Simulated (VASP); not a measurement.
# Mg3Fe (Pmm2) in VASP: notebook, part 3 of 3

VASP 6.6.1. Earlier steps stand in the parts before.

**5. Relaxation of cell and atoms, PBE+U, collinear spin, ferromagnetic start**

Input file INCAR:

```
PREC = Accurate
ENCUT = 600
EDIFF = 1E-6
ISMEAR = -1
SIGMA = 0.05
LREAL = F
LASPH = T
NELM = 150
ALGO = Normal
ISIF = 3
LWAVE = F
LCHARG = F
ISPIN = 2
MAGMOM = 3 0 0 0
LORBIT = 11
LMAXMIX = 4
LDAU = T
LDAUTYPE = 2
LDAUL = 2 -1
LDAUU = 5 0
LDAUJ = 0 0
LDAUPRINT = 1
GGA = PE
IBRION = 2
NSW = 40
EDIFFG = -0.01
```

Input file KPOINTS:

```
Automatic mesh
0
Gamma
  7 5 4
```

Input file POSCAR:

```
Mg3Fe
1.0
    2.9333910000      0.0000000000      0.0000000000
    0.0000000000      4.6695680000      0.0000000000
    0.0000000000      0.0000000000      5.1488220000
Fe Mg
1 3
Direct
    0.0000000000      0.0000000000      0.1588130000
    0.0000000000      0.5000000000      0.8578410000
    0.5000000000      0.5000000000      0.3201740000
    0.5000000000      0.0000000000      0.6631730000
```

Potentials or basis: VASP PAW PBE potentials, release 64 (Fe, Mg).

On the command line:

```console
$ cat potpaw_PBE.64/Fe/POTCAR potpaw_PBE.64/Mg/POTCAR > POTCAR
$ mpirun -np 1 vasp_std > vasp.out
```

OUTCAR:

```text
PREC = Accurate
   ENCUT = 600
   EDIFF = 1E-6
   ISMEAR = -1
   LREAL = F
   LASPH = T
   NELM = 150
   ISIF = 3
   ISPIN = 2
   LORBIT = 11
   GGA = PE
   IBRION = 2
   NSW = 40
   EDIFFG = -0.01

 ion  position               nearest neighbor table
   1  0.000  0.000  0.159-   2 2.80   2 2.80   3 2.88   3 2.88   3 2.88   3 2.88   4 2.94   4 2.94
                             4 2.98   4 2.98
   2  0.000  0.500  0.858-   3 2.80   3 2.80   1 2.80   1 2.80   4 2.93   4 2.93   4 2.93   4 2.93
                             3 3.13   3 3.13
   3  0.500  0.500  0.320-   2 2.80   2 2.80   1 2.88   1 2.88   1 2.88   1 2.88   4 2.93   4 2.93
                             2 3.13   2 3.13
   4  0.500  0.000  0.663-   3 2.93   3 2.93   2 2.93   2 2.93   2 2.93   2 2.93   1 2.94   1 2.94
                             1 2.98   1 2.98

  LATTYP: Found a simple orthorhombic cell.
 ALAT       =     2.9333910000
 B/A-ratio  =     1.5918668872
 C/A-ratio  =     1.7552457207

  Lattice vectors:
[... 440 lines left out ...]

 val. band max:        2.9454635312   @ k =   0.1429   0.2000   0.2500
 cond. band min:       2.9902064717   @ k =   0.4286   0.2000   0.2500
 fundamental gap:      0.0447429404
 Fermi energy:         2.9688400371

 spin component 1

 k-point     1 :       0.0000    0.0000    0.0000
  band No.  band energies     occupation
      1      -4.1783      1.00000
      2      -1.6146      1.00000
      3      -1.2535      1.00000
      4      -0.9903      1.00000
      5      -0.9387      1.00000
      6       0.0642      1.00000
      7       1.0234      1.00000
      8       1.5215      1.00000
      9       1.8096      1.00000
     10       3.2086      0.00820
     11       6.4813      0.00000
     12       7.3393      0.00000
[... 788 lines left out ...]
  FREE ENERGIE OF THE ION-ELECTRON SYSTEM (eV)
  ---------------------------------------------------
  free  energy   TOTEN  =        -9.1590567225 eV

  energy  without entropy=       -9.1476598256  energy(sigma->0) =       -9.15335827

 reached required accuracy - stopping structural energy minimisation

 total charge

# of ion       s       p       d       tot
------------------------------------------
    1        0.356   0.240   6.288   6.883
    2        0.218   0.140   0.013   0.371
    3        0.204   0.141   0.014   0.359
    4        0.206   0.138   0.013   0.357
--------------------------------------------------
tot          0.983   0.659   6.329   7.971

 magnetization (x)

# of ion       s       p       d       tot
------------------------------------------
    1        0.035   0.024   2.934   2.993
    2       -0.004   0.001  -0.000  -0.003
    3       -0.007  -0.007  -0.000  -0.014
    4       -0.009  -0.005  -0.000  -0.014
--------------------------------------------------
tot          0.016   0.013   2.933   2.962
```

OSZICAR:

```text
N       E                     dE             d eps       ncg     rms          rms(c)
DAV:   1     0.452296776474E+02    0.45230E+02   -0.53947E+03  1872   0.102E+03
DAV:   2    -0.708523077106E+01   -0.52315E+02   -0.46452E+02  1897   0.163E+02
[... 333 lines left out ...]
  19 F= -.91590515E+01 E0= -.91533537E+01  d E =-.452713E-04  mag=     2.9911
       N       E                     dE             d eps       ncg     rms          rms(c)
DAV:   1    -0.915907584827E+01   -0.24581E-04   -0.45965E-03  2282   0.633E-01    0.756E-02
DAV:   2    -0.915907489063E+01    0.95763E-06   -0.79339E-04  2543   0.510E-01    0.647E-02
DAV:   3    -0.915905686811E+01    0.18023E-04   -0.14006E-04  2510   0.235E-01    0.151E-02
DAV:   4    -0.915905672251E+01    0.14560E-06   -0.64019E-06  2378   0.273E-02
  20 F= -.91590567E+01 E0= -.91533583E+01  d E =-.504740E-04  mag=     2.9914
```

It took 34 min on 1 thread of Intel Xeon Platinum 8375C at 2.90GHz (Ice Lake), shared host; peak memory 0.29 GiB.

What came out:

| Item | Value |
| --- | --- |
| Free energy | -9.1591 eV |
| Relaxed volume | 20.41 Å³/atom |
| Relaxed cell | a = 3.142 Å, b = 4.843 Å, c = 5.364 Å, α = 90.00°, β = 90.00°, γ = 90.00° |
| Space group after relaxing (to 0.05 Å) | Pmm2 (No. 25) |
| Energy gained by relaxing | 110.4 meV/atom |
| Ionic steps | 20 |
| Pressure after relaxing | 0.0 GPa |
| Largest force after relaxing | 0.009 eV/Å |
| Band gap on the k mesh | none (metal or under the smearing width) |
| Net moment | 2.99 μB per cell |
| Site moments | Fe +2.99; Mg -0.00, -0.01 μB |
| Valence electrons inside the program's atomic spheres | Fe 6.88; Mg 0.37, 0.36 |

Forces in eV/Å, atoms in the order of the input:
```
Fe   0.000  0.000  0.009
Mg   0.000  0.000 -0.003
Mg   0.000  0.000 -0.006
Mg   0.000  0.000  0.000
```

Step by step:
```tsv
step	energy change (eV)	largest force (eV/Å)	pressure (GPa)	volume (Å³)
1	0.0000	0.6173	10.90	70.53
2	-0.4015	0.2017	-0.97	83.49
3	-0.4059	0.2221	-0.35	82.33
4	-0.4065	0.2307	-0.17	81.95
5	-0.4065	0.2361	-0.05	81.71
6	-0.4200	0.1928	-0.19	81.90
7	-0.4262	0.1661	-0.29	82.14
8	-0.4299	0.1379	-0.05	81.65
9	-0.4336	0.0884	0.65	80.42
10	-0.4361	0.0721	0.51	80.64
11	-0.4397	0.0671	0.15	81.30
12	-0.4398	0.0686	0.09	81.41
13	-0.4404	0.0602	-0.01	81.57
14	-0.4408	0.0458	-0.13	81.83
15	-0.4411	0.0345	-0.05	81.65
16	-0.4413	0.0178	0.09	81.37
17	-0.4415	0.0176	0.05	81.45
18	-0.4415	0.0177	0.03	81.49
19	-0.4416	0.0124	-0.01	81.57
20	-0.4416	0.0087	-0.03	81.63
```

Final structure:
```cif
data_structure
_symmetry_space_group_name_H-M 'P 1'
_symmetry_Int_Tables_number 1
_cell_length_a 3.1420
_cell_length_b 4.8433
_cell_length_c 5.3638
_cell_angle_alpha 90.000
_cell_angle_beta 90.000
_cell_angle_gamma 90.000
_cell_volume 81.63
loop_
_atom_site_label
_atom_site_type_symbol
_atom_site_fract_x
_atom_site_fract_y
_atom_site_fract_z
_atom_site_occupancy
Fe1 Fe 0.00000 0.00000 0.18122 1
Mg1 Mg 0.00000 0.50000 0.83476 1
Mg2 Mg 0.50000 0.50000 0.31423 1
Mg3 Mg 0.50000 0.00000 0.66979 1
```

Eigenvalues of the final occupation matrices:
```csv
site,spin,trace,eigenvalues
site 1 d,1,4.62,0.91 0.92 0.93 0.93 0.93
site 1 d,2,1.68,0.01 0.02 0.02 0.79 0.85
```

Caveat: the volume moved by over 15 % at a fixed basis, so the end points are rough; the U is typed as a test and isn't derived for this compound. The state reached can hang on the start; a lower one may exist.

**6. Relaxation of cell and atoms, PBE+U, collinear spin, ferromagnetic start**

Changes to INCAR since step 5:

```diff
@@ -19,3 +19,3 @@
 LDAUL = 2 -1
-LDAUU = 5 0
+LDAUU = 6 0
 LDAUJ = 0 0
```

KPOINTS is that of step 5.

POSCAR is that of step 5.

Potentials or basis: VASP PAW PBE potentials, release 64 (Fe, Mg).

On the command line:

```console
$ cat potpaw_PBE.64/Fe/POTCAR potpaw_PBE.64/Mg/POTCAR > POTCAR
$ mpirun -np 1 vasp_std > vasp.out
```

Wall time 11 min (1 thread of Intel Xeon Platinum 8375C at 2.90GHz (Ice Lake), shared host); peak memory 0.28 GiB.

The run converged. Its results:

- Free energy: -8.8615 eV
- Relaxed volume: 20.33 Å³/atom
- Relaxed cell: a = 3.065 Å, b = 4.960 Å, c = 5.349 Å, α = 90.00°, β = 90.00°, γ = 90.00°
- Space group after relaxing (to 0.05 Å): Pmm2 (No. 25)
- Energy gained by relaxing: 69.8 meV/atom
- Ionic steps: 13
- Pressure after relaxing: 0.0 GPa
- Largest force after relaxing: 0.010 eV/Å
- Band gap on the k mesh: none (metal or under the smearing width)
- Net moment: 3.10 μB per cell
- Site moments: Fe +3.13; Mg -0.00, -0.01 μB
- Valence electrons inside the program's atomic spheres: Fe 6.88; Mg 0.37, 0.36

Forces on the atoms (eV/Å):
```
Fe   0.000  0.000 -0.010
Mg   0.000  0.000 -0.006
Mg   0.000  0.000  0.009
Mg   0.000  0.000  0.006
```

Stress tensor (GPa, compression positive):
```
 0.03  0.00  0.00
 0.00 -0.07  0.00
 0.00  0.00 -0.01
```

Step by step:
```
step  energy change (eV)  largest force (eV/Å)  pressure (GPa)  volume (Å³)
   1              0.0000                0.5708            8.41        70.53
   2             -0.2707                0.2040            0.52        80.40
   3             -0.2733                0.1705           -0.19        81.72
   4             -0.2733                0.1760           -0.04        81.48
   5             -0.2758                0.1280            0.00        81.33
   6             -0.2783                0.0363            0.14        81.03
   7             -0.2783                0.0318            0.14        80.98
   8             -0.2788                0.0275            0.00        81.28
   9             -0.2788                0.0278           -0.07        81.41
  10             -0.2790                0.0196           -0.04        81.33
  11             -0.2791                0.0211            0.06        81.16
  12             -0.2793                0.0172            0.05        81.20
  13             -0.2794                0.0095           -0.01        81.33
```

Final structure:
```yaml
crystal:
  lattice:
    - [3.06492, 0.00000, 0.00000]
    - [0.00000, 4.96043, 0.00000]
    - [0.00000, 0.00000, 5.34921]
  atoms:
    - { symbol: Fe, position: [0.00000, 0.00000, 0.16692] }
    - { symbol: Mg, position: [0.00000, 0.50000, 0.84341] }
    - { symbol: Mg, position: [0.50000, 0.50000, 0.32650] }
    - { symbol: Mg, position: [0.50000, 0.00000, 0.66317] }
```

Levels at points of the mesh, in eV from the Fermi level:
Spin up:
| k point | band 7 | band 8 | band 9 | band 10 | band 11 | band 12 |
| --- | --- | --- | --- | --- | --- | --- |
| (0.00, 0.00, 0.00) | -1.88 | -1.55 | -1.37 | -0.12 | 3.35 | 4.16 |
| (0.00, 0.00, 0.50) | -3.89 | -0.08 | 0.13 | 0.42 | 1.16 | 4.44 |
Spin down:
```
           k point  band 3  band 4  band 5  band 6  band 7  band 8  band 9  band 10
(0.00, 0.00, 0.00)   -1.95   -1.82   -1.34   -0.66    0.59    2.13    3.48     4.24
(0.00, 0.00, 0.50)   -2.18   -1.52   -0.55    0.08    0.50    1.84    4.40     4.42
```

Eigenvalues of the final occupation matrices:
| site | spin | trace | eigenvalues |
| --- | --- | --- | --- |
| site 1 d | 1 | 4.69 | 0.92 0.94 0.94 0.94 0.94 |
| site 1 d | 2 | 1.60 | 0.01 0.01 0.01 0.71 0.85 |

Caveat: the volume moved by over 15 % at a fixed basis, so the end points are rough; the U is typed as a test and isn't derived for this compound. The state reached can hang on the start; a lower one may exist.

**7. Summary**

```csv
U,gap on the mesh (eV),pressure (GPa),moment (μB),relaxed volume (Å³/atom),largest force (eV/Å)
Fe d U = 2 eV,none,0.0,2.84,19.46,0.01
Fe d U = 3 eV,none,0.0,2.95,19.83,0.01
Fe d U = 4 eV,none,0.0,3.39,20.48,0.01
Fe d U = 5 eV,none,0.0,2.99,20.41,0.01
Fe d U = 6 eV,none,0.0,3.10,20.33,0.01
```

Alike in all rows: task relaxation of cell and atoms; level PBE+U; potentials or basis VASP PAW PBE potentials, release 64 (Fe, Mg); spin collinear, ferromagnetic start; cell relaxed; k mesh 7 × 5 × 4; cutoff (eV) 600; smearing fermi-dirac 0.05 eV.

Caveats: the U is typed as a test and isn't derived for this compound; the volume moved by over 15 % at a fixed basis, so the end points are rough (some runs).

Absolute energies hang on the potentials; compare differences alone.
